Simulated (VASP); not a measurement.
# ScCu3 (Fm-3m) in VASP: notebook

Aim: see how the results for ScCu3 move with the level of theory and the settings. Levels: PBEsol+D3(BJ), LDA, PBEsol. Tasks: relaxation of cell and atoms, single point.

Everything below comes from runs of VASP 6.6.1. Logs are shortened: lines on timing, memory, paths and dates and some standing lists are left out, and cuts for length are marked.

### 1 The cell of the first run

The structure is cubic, space group Fm-3m (No. 225). Conventional cell: a = 6.067 Å, b = 6.067 Å, c = 6.067 Å, α = 90.00°, β = 90.00°, γ = 90.00°. Within 3.5 Å of Sc (site symmetry m-3m) lie 14 Cu at 2.63 to 3.03 Å. Cu (site symmetry m-3m) has 8 Cu at 2.63 Å and 6 Sc at 3.03 Å within 3.5 Å. Within 3.5 Å of Cu (site symmetry -43m) lie 4 Sc at 2.63 Å and 10 Cu at 2.63 to 3.03 Å.

### 2 Relaxation of cell and atoms, PBEsol+D3(BJ)

Input file INCAR:

```
SYSTEM = ScCu3
PREC = Accurate
ENCUT = 600
EDIFF = 1E-7
ISMEAR = 1
SIGMA = 0.1
LREAL = .FALSE.
LASPH = .TRUE.
NELM = 120
ALGO = Normal
ISIF = 3
LWAVE = .FALSE.
LCHARG = .FALSE.
GGA = PS
IVDW = 12
IBRION = 2
NSW = 80
EDIFFG = -0.05
GGA_COMPAT = .FALSE.
NELMIN = 4
```

Input file KPOINTS:

```
regular mesh
0
G
  7 7 7
  0 0 0
```

Input file POSCAR:

```
ScCu3
1.0
    0.0000000000      3.0334720000      3.0334720000
    3.0334720000      0.0000000000      3.0334720000
    3.0334720000      3.0334720000      0.0000000000
Sc Cu
1 3
Direct
    0.0000000000      0.0000000000      0.0000000000
    0.5000000000      0.5000000000      0.5000000000
    0.2500000000      0.2500000000      0.2500000000
    0.7500000000      0.7500000000      0.7500000000
```

Potentials or basis: VASP PAW PBE potentials, release 64 (Sc_sv, Cu).

The run is started by

```
$ cat potpaw_PBE.64/Sc_sv/POTCAR potpaw_PBE.64/Cu/POTCAR > POTCAR
$ mpirun -np 1 vasp_std > vasp.out
```

OUTCAR:

```text
SYSTEM = ScCu3
   PREC = Accurate
   ENCUT = 600
   EDIFF = 1E-7
   ISMEAR = 1
   LREAL = .FALSE.
   LASPH = .TRUE.
   NELM = 120
   ISIF = 3
   GGA = PS
   IVDW = 12
   IBRION = 2
   NSW = 80
   EDIFFG = -0.05
   NELMIN = 4
 IVDW          = 12

 ion  position               nearest neighbor table
   1  0.000  0.000  0.000-   4 2.63   4 2.63   4 2.63   3 2.63   4 2.63   3 2.63   3 2.63   3 2.63
                             2 3.03   2 3.03   2 3.03   2 3.03   2 3.03   2 3.03
   2  0.500  0.500  0.500-   3 2.63   3 2.63   3 2.63   3 2.63   4 2.63   4 2.63   4 2.63   4 2.63
                             1 3.03   1 3.03   1 3.03   1 3.03   1 3.03   1 3.03
   3  0.250  0.250  0.250-   1 2.63   1 2.63   1 2.63   1 2.63   2 2.63   2 2.63   2 2.63   2 2.63

   4  0.750  0.750  0.750-   2 2.63   2 2.63   2 2.63   1 2.63   2 2.63   1 2.63   1 2.63   1 2.63

  LATTYP: Found a face centered cubic cell.
 ALAT       =     6.0669440000

  Lattice vectors:

 A1 = (   0.0000000000,   3.0334720000,   3.0334720000)
 A2 = (   3.0334720000,   0.0000000000,   3.0334720000)
 A3 = (   3.0334720000,   3.0334720000,   0.0000000000)

Analysis of symmetry for initial positions (statically):
=====================================================================
 Subroutine PRICEL returns:
 Original cell was already a primitive cell.

 Routine SETGRP: Setting up the symmetry group for a
 face centered cubic supercell.

 Subroutine GETGRP returns: Found 48 space group operations
 (whereof 48 operations were pure point group operations)
 out of a pool of 48 trial point group operations.

The static configuration has the point symmetry O_h .

Analysis of symmetry for dynamics (positions and initial velocities):
=====================================================================
 Subroutine PRICEL returns:
 Original cell was already a primitive cell.

 Routine SETGRP: Setting up the symmetry group for a
 face centered cubic supercell.

 Subroutine GETGRP returns: Found 48 space group operations
 (whereof 48 operations were pure point group operations)
 out of a pool of 48 trial point group operations.

The dynamic configuration has the point symmetry O_h .

 Subroutine INISYM returns: Found 48 space group operations
 (whereof 48 operations are pure point group operations),
 and found     1 'primitive' translations

----------------------------------------------------------------------------------------

                                     Primitive cell

  volume of cell :      55.8277

  direct lattice vectors                    reciprocal lattice vectors
     0.000000000  3.033472000  3.033472000    -0.164827630  0.164827630  0.164827630
     3.033472000  0.000000000  3.033472000     0.164827630 -0.164827630  0.164827630
     3.033472000  3.033472000  0.000000000     0.164827630  0.164827630 -0.164827630

  length of vectors
     4.289977243  4.289977243  4.289977243     0.285489829  0.285489829  0.285489829

  position of ions in fractional coordinates (direct lattice)
     0.000000000  0.000000000  0.000000000
     0.500000000  0.500000000  0.500000000
     0.250000000  0.250000000  0.250000000
     0.750000000  0.750000000  0.750000000

  ion indices of the primitive-cell ions
   primitive index   ion index
                 1           1
                 2           2
                 3           3
                 4           4

----------------------------------------------------------------------------------------

 KPOINTS: regular mesh

Automatic generation of k-mesh.
 Grid dimensions read from file:
 generate k-points for:    7    7    7

 Generating k-lattice:

  Cartesian coordinates                     Fractional coordinates (reciprocal lattice)
    -0.023546804  0.023546804  0.023546804     0.142857143  0.000000000  0.000000000
     0.023546804 -0.023546804  0.023546804     0.000000000  0.142857143  0.000000000
     0.023546804  0.023546804 -0.023546804     0.000000000  0.000000000  0.142857143

  Length of vectors
     0.040784261  0.040784261  0.040784261

  Shift w.r.t. Gamma in fractional coordinates (k-lattice)
     0.000000000  0.000000000  0.000000000

 Subroutine IBZKPT returns following result:
 ===========================================

 Found     20 irreducible k-points:

 Following reciprocal coordinates:
            Coordinates               Weight
  0.000000  0.000000  0.000000      1.000000
  0.142857  0.000000  0.000000      8.000000
  0.285714  0.000000  0.000000      8.000000
  0.428571  0.000000  0.000000      8.000000
  0.142857  0.142857  0.000000      6.000000
  0.285714  0.142857  0.000000     24.000000
[... 12 lines left out ...]
 -0.428571  0.428571  0.142857     24.000000
 -0.285714  0.428571  0.142857     24.000000
   k-points           NKPTS =     20   k-points in BZ     NKDIM =     20   number of bands    NBANDS=     26
   number of dos      NEDOS =    301   number of ions     NIONS =      4
   total plane-waves  NPLWV =  46656
   dimension x,y,z NGX =    36 NGY =   36 NGZ =   36
   dimension x,y,z NGXF=    72 NGYF=   72 NGZF=   72
   ions per type =               1   3
   NGX,Y,Z   is equivalent  to a cutoff of  13.95, 13.95, 13.95 a.u.
   NGXF,Y,Z  is equivalent  to a cutoff of  27.90, 27.90, 27.90 a.u.
 SYSTEM =  ScCu3
   PREC   = accura    normal or accurate (medium, high low for compatibility)
   ISTART =      0    job   : 0-new  1-cont  2-samecut
   ICHARG =      2    charge: 1-file 2-atom 10-const
   ISPIN  =      1    spin polarized calculation?
   LNONCOLLINEAR =      F non collinear calculations
   LSORBIT =      F    spin-orbit coupling
   LASPH  =      T    aspherical Exc in radial PAW
   ENCUT  =  600.0 eV  44.10 Ry    6.64 a.u.   8.57  8.57  8.57*2*pi/ulx,y,z
   NELM   =    120;   NELMIN=  4; NELMDL= -5     # of ELM steps
   EDIFF  = 0.1E-06   stopping-criterion for ELM
   LREAL  =      F    real-space projection
   EDIFFG = -.5E-01   stopping-criterion for IOM
   NSW    =     80    number of steps for IOM
   IBRION =      2    ionic relax: 0-MD 1-quasi-New 2-CG
   NFREE  =      1    steps in history (QN), initial steepest desc. (CG)
   ISIF   =      3    stress and relaxation
   ISYM   =      2    0-nonsym 1-usesym 2-fastsym
   POTIM  = 0.5000    time-step for ionic-motion
   TEBEG  =    0.0;   TEEND  =   0.0 temperature during run
   PSTRESS=    0.0 pullay stress
   NELECT =      44.0000    total number of electrons
   NUPDOWN=      -1.0000    fix difference up-down
   EMIN   =  10.00;   EMAX   =-10.00  energy-range for DOS
   EFERMI =   0.00;   METHOD = LEGACY
   ISMEAR =     1;   SIGMA  =   0.10  broadening in eV -4-tet -1-fermi 0-gaus
   EFERMI_NEDOS =   21; number of points for ismear=-14 and -15
   IALGO  =     38    algorithm
   IMIX   =      4    mixing-type and parameters
     AMIX     =   0.40;   BMIX     =  1.00
     AMIX_MAG =   1.60;   BMIX_MAG =  1.00
  volume/ion in A,a.u.               =      13.96        94.19
  Fermi-wavevector in a.u.,A,eV,Ry     =   1.512199  2.857643 31.113083  2.286747
  Thomas-Fermi vector in A             =   2.622155
   LORBIT       =      0    0 simple, 1 ext, 2 COOP (PROOUT), +10 PAW based schemes
   GGA     = PS    functional components
   LHFCALC =     F    Hartree Fock is set to
   AEXX    =    0.0000 exact exchange contribution
   IVDW    =    12    specifies the selected vdW correction
   LEPSILON=     F    determine dielectric tensor
   LRPA    =     F    only Hartree local field effects (RPA)
 conjugate gradient relaxation of ions
 non-spin polarized calculation
 Methfessel and Paxton  Order N= 1 SIGMA  =   0.10
  energy-cutoff  :      600.00
  volume of cell :       55.83
 maximum number of plane-waves:      1877
 NGX is ok and might be reduce to    36
   NGX = 17   NGY = 17   NGZ = 17

--------------------------------------- Ionic step        1  -------------------------------------------

 number of electron      44.0000023 magnetization

 Free energy of the ion-electron system (eV)
  ---------------------------------------------------
  ext. energy  EPLUGINS =         0.00000000
  ---------------------------------------------------
  free energy    TOTEN  =       -20.09946917 eV

  energy without entropy =      -20.10086306  energy(sigma->0) =      -20.09993380

------------------------ aborting loop because EDIFF is reached ----------------------------------------

 Edisp (eV)   -2.01907

 E8    (eV) :    -1.3541

  FORCE on cell =-STRESS in cart. coord.  units (eV):
  Direction    XX          YY          ZZ          XY          YZ          ZX
  --------------------------------------------------------------------------------------
  -------------------------------------------------------------------------------------
  Total      -2.71358    -2.71358    -2.71358     0.00000     0.00000     0.00000
  in kB     -77.87582   -77.87582   -77.87582     0.00000     0.00000     0.00000
  external pressure =      -77.88 kB  Pullay stress =        0.00 kB
[... 65 lines left out ...]
  energy  without entropy=      -22.1875992016  energy(sigma->0) =      -22.18534280

--------------------------------------- Ionic step        3  -------------------------------------------

 number of electron      43.9999975 magnetization

 Free energy of the ion-electron system (eV)
  ---------------------------------------------------
  ext. energy  EPLUGINS =         0.00000000
  ---------------------------------------------------
  free energy    TOTEN  =       -20.05254038 eV

  energy without entropy =      -20.05546981  energy(sigma->0) =      -20.05351686

 E-fermi :   7.1739     XC(G=0): -12.5298

 val. band max:        7.1664106388   @ k =  -0.4286   0.4286   0.0000
 cond. band min:       7.2584696166   @ k =  -0.4286   0.2857   0.1429
 fundamental gap:      0.0920589778
 Fermi energy:         7.1739145704

 k-point     1 :       0.0000    0.0000    0.0000
  band No.  band energies     occupation
      1     -41.7386      2.00000
      2     -20.5285      2.00000
      3     -20.5285      2.00000
      4     -20.5285      2.00000
      5      -1.3958      2.00000
      6       2.5036      2.00000
[... 604 lines left out ...]
  FREE ENERGIE OF THE ION-ELECTRON SYSTEM (eV)
  ---------------------------------------------------
  free  energy   TOTEN  =       -22.2105641066 eV

  energy  without entropy=      -22.2134935306  energy(sigma->0) =      -22.21154058

 reached required accuracy - stopping structural energy minimisation
```

It took 3.1 min on 1 thread of Intel Xeon 8481C, shared host; peak memory 0.24 GiB.

Results:

```
Free energy                           : -22.2106 eV
Relaxed volume                        : 13.07 Å³/atom
Relaxed cell                          : a = 4.197 Å, b = 4.197 Å, c = 4.197 Å, α = 60.00°, β = 60.00°, γ = 60.00°
Space group after relaxing (to 0.1 Å) : Fm-3m (No. 225)
Energy gained by relaxing             : 23.0 meV/atom
Ionic steps                           : 3
Pressure after relaxing               : 0.0 GPa
Band gap on the k mesh                : zero (bands 22 and 23 overlap by 1.38 eV)
Dispersion energy per atom            : -0.540 eV
```

The path:
| step | energy change (eV) | largest force (eV/Å) | pressure (GPa) | volume (Å³) |
| --- | --- | --- | --- | --- |
| 1 | 0.0000 | 0.0000 | -7.79 | 55.83 |
| 2 | -0.0657 | 0.0000 | 5.04 | 50.52 |
| 3 | -0.0920 | 0.0000 | 0.03 | 52.27 |

Final structure:
```yaml
crystal:
  lattice:
    - [0.00000, 2.96757, 2.96757]
    - [2.96757, 0.00000, 2.96757]
    - [2.96757, 2.96757, 0.00000]
  atoms:
    - { symbol: Sc, position: [0.00000, 0.00000, 0.00000] }
    - { symbol: Cu, position: [0.50000, 0.50000, 0.50000] }
    - { symbol: Cu, position: [0.25000, 0.25000, 0.25000] }
    - { symbol: Cu, position: [0.75000, 0.75000, 0.75000] }
```

Levels at points of the mesh, in eV from the Fermi level:
```csv
k point,band 19,band 20,band 21,band 22,band 23,band 24,band 25,band 26
"(0.00, 0.00, 0.00)",-2.45,-2.45,0.69,0.69,0.69,2.76,2.76,5.58
```

Caveat: the PAW data sets were made with another functional, which shifts forces and pressure a little.

### 3 Relaxation of cell and atoms, LDA

Input file INCAR:

```
SYSTEM = ScCu3
PREC = Accurate ; ENCUT = 600
EDIFF = 1E-7 ; ISMEAR = 1
SIGMA = 0.1 ; LREAL = .FALSE.
LASPH = .TRUE. ; NELM = 120
ALGO = Normal ; ISIF = 3
LWAVE = .FALSE. ; LCHARG = .FALSE.
IBRION = 2 ; NSW = 80
EDIFFG = -0.05 ; GGA_COMPAT = .FALSE.
NELMIN = 4
```

Input file KPOINTS:

```
Automatic mesh
0
G
  7 7 7
  0 0 0
```

POSCAR is that of step 2.

Potentials or basis: VASP PAW LDA potentials, release 64 (Sc_sv, Cu).

The run is started by

```
$ cat potpaw_LDA.64/Sc_sv/POTCAR potpaw_LDA.64/Cu/POTCAR > POTCAR
$ mpirun -np 1 vasp_std > vasp.out
```

It took 3 min on 1 thread of Intel Xeon 8481C, shared host; peak memory 0.2 GiB.

It converged, with:

* Free energy: -21.4363 eV
* Relaxed volume: 13.20 Å³/atom
* Relaxed cell: a = 4.211 Å, b = 4.211 Å, c = 4.211 Å, α = 60.00°, β = 60.00°, γ = 60.00°
* Space group after relaxing (to 0.1 Å): Fm-3m (No. 225)
* Energy gained by relaxing: 16.2 meV/atom
* Ionic steps: 3
* Pressure after relaxing: 0.0 GPa
* Band gap on the k mesh: zero (bands 22 and 23 overlap by 1.33 eV)

The path:
| step | energy change (eV) | largest force (eV/Å) | pressure (GPa) | volume (Å³) |
| --- | --- | --- | --- | --- |
| 1 | 0.0000 | 0.0000 | -6.55 | 55.83 |
| 2 | -0.0469 | 0.0000 | 4.03 | 51.34 |
| 3 | -0.0649 | 0.0000 | 0.02 | 52.81 |

Final structure:
```cif
data_structure
_symmetry_space_group_name_H-M 'P 1'
_symmetry_Int_Tables_number 1
_cell_length_a 4.2114
_cell_length_b 4.2114
_cell_length_c 4.2114
_cell_angle_alpha 60.000
_cell_angle_beta 60.000
_cell_angle_gamma 60.000
_cell_volume 52.81
loop_
_atom_site_label
_atom_site_type_symbol
_atom_site_fract_x
_atom_site_fract_y
_atom_site_fract_z
_atom_site_occupancy
Sc1 Sc 0.00000 0.00000 0.00000 1
Cu1 Cu 0.50000 0.50000 0.50000 1
Cu2 Cu 0.25000 0.25000 0.25000 1
Cu3 Cu 0.75000 0.75000 0.75000 1
```

Levels at points of the mesh, in eV from the Fermi level:
| k point | band 20 | band 21 | band 22 | band 23 | band 24 | band 25 |
| --- | --- | --- | --- | --- | --- | --- |
| (0.00, 0.00, 0.00) | -2.49 | 0.66 | 0.66 | 0.66 | 2.68 | 2.68 |

### 4 Single point, PBEsol

This run uses another cell than the first one, of 13.65 Å³/atom.

Input file INCAR:

```
SYSTEM = ScCu3
PREC = Accurate
ENCUT = 600
EDIFF = 1E-6
ISMEAR = 1
SIGMA = 0.1
LREAL = .FALSE.
LASPH = .TRUE.
NELM = 120
ALGO = Normal
ISIF = 2
LWAVE = .FALSE.
LCHARG = .FALSE.
GGA = PS
NBANDS = 30
GGA_COMPAT = .FALSE.
```

Input file KPOINTS:

```
regular mesh
0
G
  7 7 7
  0 0 0
```

Input file POSCAR:

```
ScCu3
1.0
    0.0000000000      3.0108587351      3.0108587351
    3.0108587351      0.0000000000      3.0108587351
    3.0108587351      3.0108587351      0.0000000000
Sc Cu
1 3
Direct
    0.0000000000      0.0000000000      0.0000000000
    0.5000000000      0.5000000000      0.5000000000
    0.2500000000      0.2500000000      0.2500000000
    0.7500000000      0.7500000000      0.7500000000
```

Potentials or basis: VASP PAW PBE potentials, release 64 (Sc_sv, Cu).

The run is started by

```
$ cat potpaw_PBE.64/Sc_sv/POTCAR potpaw_PBE.64/Cu/POTCAR > POTCAR
$ mpirun -np 1 vasp_std > vasp.out
```

OUTCAR:

```text
SYSTEM = ScCu3
   PREC = Accurate
   ENCUT = 600
   EDIFF = 1E-6
   ISMEAR = 1
   LREAL = .FALSE.
   LASPH = .TRUE.
   NELM = 120
   ISIF = 2
   GGA = PS

 ion  position               nearest neighbor table
   1  0.000  0.000  0.000-   3 2.61   4 2.61   4 2.61   4 2.61   4 2.61   3 2.61   3 2.61   3 2.61
                             2 3.01   2 3.01   2 3.01   2 3.01   2 3.01   2 3.01
   2  0.500  0.500  0.500-   3 2.61   4 2.61   3 2.61   3 2.61   3 2.61   4 2.61   4 2.61   4 2.61
                             1 3.01   1 3.01   1 3.01   1 3.01   1 3.01   1 3.01
   3  0.250  0.250  0.250-   1 2.61   2 2.61   1 2.61   1 2.61   1 2.61   2 2.61   2 2.61   2 2.61

   4  0.750  0.750  0.750-   1 2.61   2 2.61   2 2.61   2 2.61   2 2.61   1 2.61   1 2.61   1 2.61
[... 856 lines left out ...]
  -------------------------------------------------------------------------------------
  Total        0.1787078      0.1787078      0.1787078      0.0000000      0.0000000     -0.0000000
  in kB        5.2450907      5.2450907      5.2450907      0.0000000      0.0000000     -0.0000000
  external PRESSURE =       5.2450907 kB  Pullay stress =       0.0000000 kB

 VOLUME and BASIS-vectors are now :
 -----------------------------------------------------------------------------
  energy-cutoff  :      600.00
  volume of cell :       54.59
      direct lattice vectors                 reciprocal lattice vectors
     0.000000000  3.010858735  3.010858735    -0.166065579  0.166065579  0.166065579
     3.010858735  0.000000000  3.010858735     0.166065579 -0.166065579  0.166065579
     3.010858735  3.010858735  0.000000000     0.166065579  0.166065579 -0.166065579

 POSITION                                       TOTAL-FORCE (eV/Angst)
 -----------------------------------------------------------------------------------
      0.00000      0.00000      0.00000        -0.000000      0.000000      0.000000
      3.01086      3.01086      3.01086        -0.000000      0.000000      0.000000
      1.50543      1.50543      1.50543        -0.000000     -0.000000     -0.000000
      4.51629      4.51629      4.51629         0.000000     -0.000000      0.000000
 -----------------------------------------------------------------------------------
    total drift:                                0.000000      0.000000      0.000000

  FREE ENERGIE OF THE ION-ELECTRON SYSTEM (eV)
  ---------------------------------------------------
  free  energy   TOTEN  =       -20.1040036145 eV

  energy  without entropy=      -20.1060758925  energy(sigma->0) =      -20.10469437
```

stdout:

```text
POSCAR found type information on POSCAR ScCu
 POSCAR found :  2 types and       4 ions
 scaLAPACK will be used
 -----------------------------------------------------------------------------
|                                                                             |
|                                                                             |
|     You enforced a specific xc type in the INCAR file but a different       |
|     I HOPE YOU KNOW WHAT YOU ARE DOING!                                     |
|                                                                             |
 -----------------------------------------------------------------------------

 LDA part: xc-table for (Slater+PW92), standard interpolation
 POSCAR, INCAR and KPOINTS ok, starting setup
 FFT: planning ... GRIDC
 FFT: planning ... GRID_SOFT
 FFT: planning ... GRID
 WAVECAR not read
 entering main loop
```

Run time: 54 s. Hardware: 1 thread of Intel Xeon 8481C, shared host; peak memory 0.22 GiB.

Results:

```yaml
Free_energy: -20.1040 eV
Pressure: 0.5 GPa
Band_gap_on_the_k_mesh: zero (bands 22 and 23 overlap by 1.35 eV)
```

Caveat: the PAW data sets were made with another functional, which shifts forces and pressure a little.

### 5 The runs side by side

```tsv
task	level	potentials or basis	cell	gap on the mesh (eV)	pressure (GPa)	relaxed volume (Å³/atom)
relaxation of cell and atoms	PBEsol+D3(BJ)	VASP PAW PBE potentials, release 64 (Sc_sv, Cu)	relaxed from a = 4.290 Å, angles 60.0°, 4 atoms	none	0.0	13.07
relaxation of cell and atoms	LDA	VASP PAW LDA potentials, release 64 (Sc_sv, Cu)	relaxed from a = 4.290 Å, angles 60.0°, 4 atoms	none	0.0	13.20
single point	PBEsol	VASP PAW PBE potentials, release 64 (Sc_sv, Cu)	a = 4.258 Å, angles 60.0°, 4 atoms	none	0.5	-
```

Alike in all rows: no spin polarisation; k mesh 7 × 7 × 7; cutoff (eV) 600; smearing methfessel-paxton 0.1 eV.

Caveats: the PAW data sets were made with another functional, which shifts forces and pressure a little (at least some runs).

Total energies depend on the potentials used, so only differences within one code and one set of settings carry meaning.

The gap in the log of VASP goes by the Fermi energy; the results here count the filled bands.